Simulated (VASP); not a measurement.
# Ca3Zn8P8 (a cell with a defect): single point with PBE

Ca3Zn8P8 (a cell with a defect):

```
Zn P Ca
1.0
     4.06962    7.04878    0.00000
    -4.06962    7.04878    0.00000
     0.00000    0.00000    6.88952
Zn P Ca
8 8 3
Direct
  0.14532 0.16696 0.62562
  0.34255 0.32506 0.37104
  0.14906 0.68607 0.62586
  0.34623 0.83018 0.35523
  0.65683 0.16794 0.62981
  0.85032 0.33542 0.37500
  0.65314 0.67674 0.64565
  0.85405 0.81258 0.37527
  0.17859 0.16496 0.25290
  0.29033 0.35084 0.70494
  0.18541 0.65289 0.24784
  0.31953 0.84043 0.71876
  0.70904 0.14146 0.29592
  0.81395 0.33863 0.75304
  0.67985 0.66026 0.28211
  0.82079 0.84388 0.74798
  0.02085 0.99014 0.00124
  0.97854 0.51130 0.99964
  0.49965 0.34112 0.00047
```

```yaml
Program: VASP 6.6.1
Task: single point
Functional: PBE
Potentials_or_basis: VASP PAW PBE potentials, release 64 (Zn, P, Ca_sv)
Cutoff: 520 eV
k_mesh: 2 × 2 × 2
Occupations: fermi-dirac, width 0.1 eV
Spin: no spin polarisation
```

```json
{
  "Pressure": "0.2 GPa",
  "Largest force": "1.349 eV/Å",
  "Band gap on the k mesh": "none (metal or under the smearing width)"
}
```

Forces on the atoms (eV/Å):
```
Zn   0.012 -0.039  0.010
Zn   0.080 -0.098 -0.067
Zn   0.094 -0.070  0.007
Zn   0.007 -0.021  0.005
Zn   0.045 -0.118  0.070
Zn   0.015 -0.116 -0.008
Zn   0.014 -0.017 -0.005
Zn   0.027 -0.031 -0.010
P   -0.018 -0.136  0.043
P    0.185 -0.031  0.122
P    0.024 -0.015 -0.018
P    0.066 -0.040  0.039
P   -0.065 -0.176 -0.124
P    0.001 -0.029  0.019
P    0.001 -0.076 -0.039
P    0.125 -0.053 -0.042
Ca   0.008 -0.064  0.000
Ca   0.051 -0.039  0.000
Ca  -0.674  1.169 -0.002
```

Stress tensor (GPa, compression positive):
```
-1.53  0.09  1.42
 0.09 -1.63  0.82
 1.42  0.82  3.65
```

Levels at points of the mesh, in eV from the Fermi level:
```csv
k point,band 80,band 81,band 82,band 83,band 84,band 85,band 86,band 87,band 88,band 89
"(0.00, 0.00, 0.00)",-0.45,-0.33,0.31,0.51,0.56,1.49,1.62,1.66,1.97,2.09
"(0.50, 0.00, 0.00)",-0.89,-0.42,-0.22,0.09,0.12,1.96,2.47,2.87,2.94,3.31
"(0.50, 0.50, 0.00)",-0.76,-0.32,-0.28,-0.16,-0.02,2.22,2.35,2.73,3.03,3.22
"(0.00, 0.50, 0.00)",-0.75,-0.32,-0.28,-0.16,-0.02,2.22,2.35,2.73,3.03,3.22
"(0.00, 0.00, 0.50)",-0.43,-0.31,-0.28,0.05,0.12,1.36,1.98,2.14,2.33,2.34
"(0.50, 0.00, 0.50)",-0.91,-0.73,-0.40,-0.30,-0.25,2.09,2.26,2.37,2.56,2.84
"(0.50, 0.50, 0.50)",-0.81,-0.56,-0.44,-0.38,-0.21,1.94,2.45,2.60,2.78,2.94
"(0.00, 0.50, 0.50)",-0.81,-0.56,-0.44,-0.38,-0.21,1.94,2.45,2.60,2.78,2.94
```

Wall time 18 min on 1 thread of Intel(R) Xeon(R) Platinum 8559C (Emerald Rapids), with other jobs on the host, peak memory 0.61 GiB.

Caveat: the k mesh is coarse (spacing up to 0.46 Å⁻¹), so the values aren't converged.
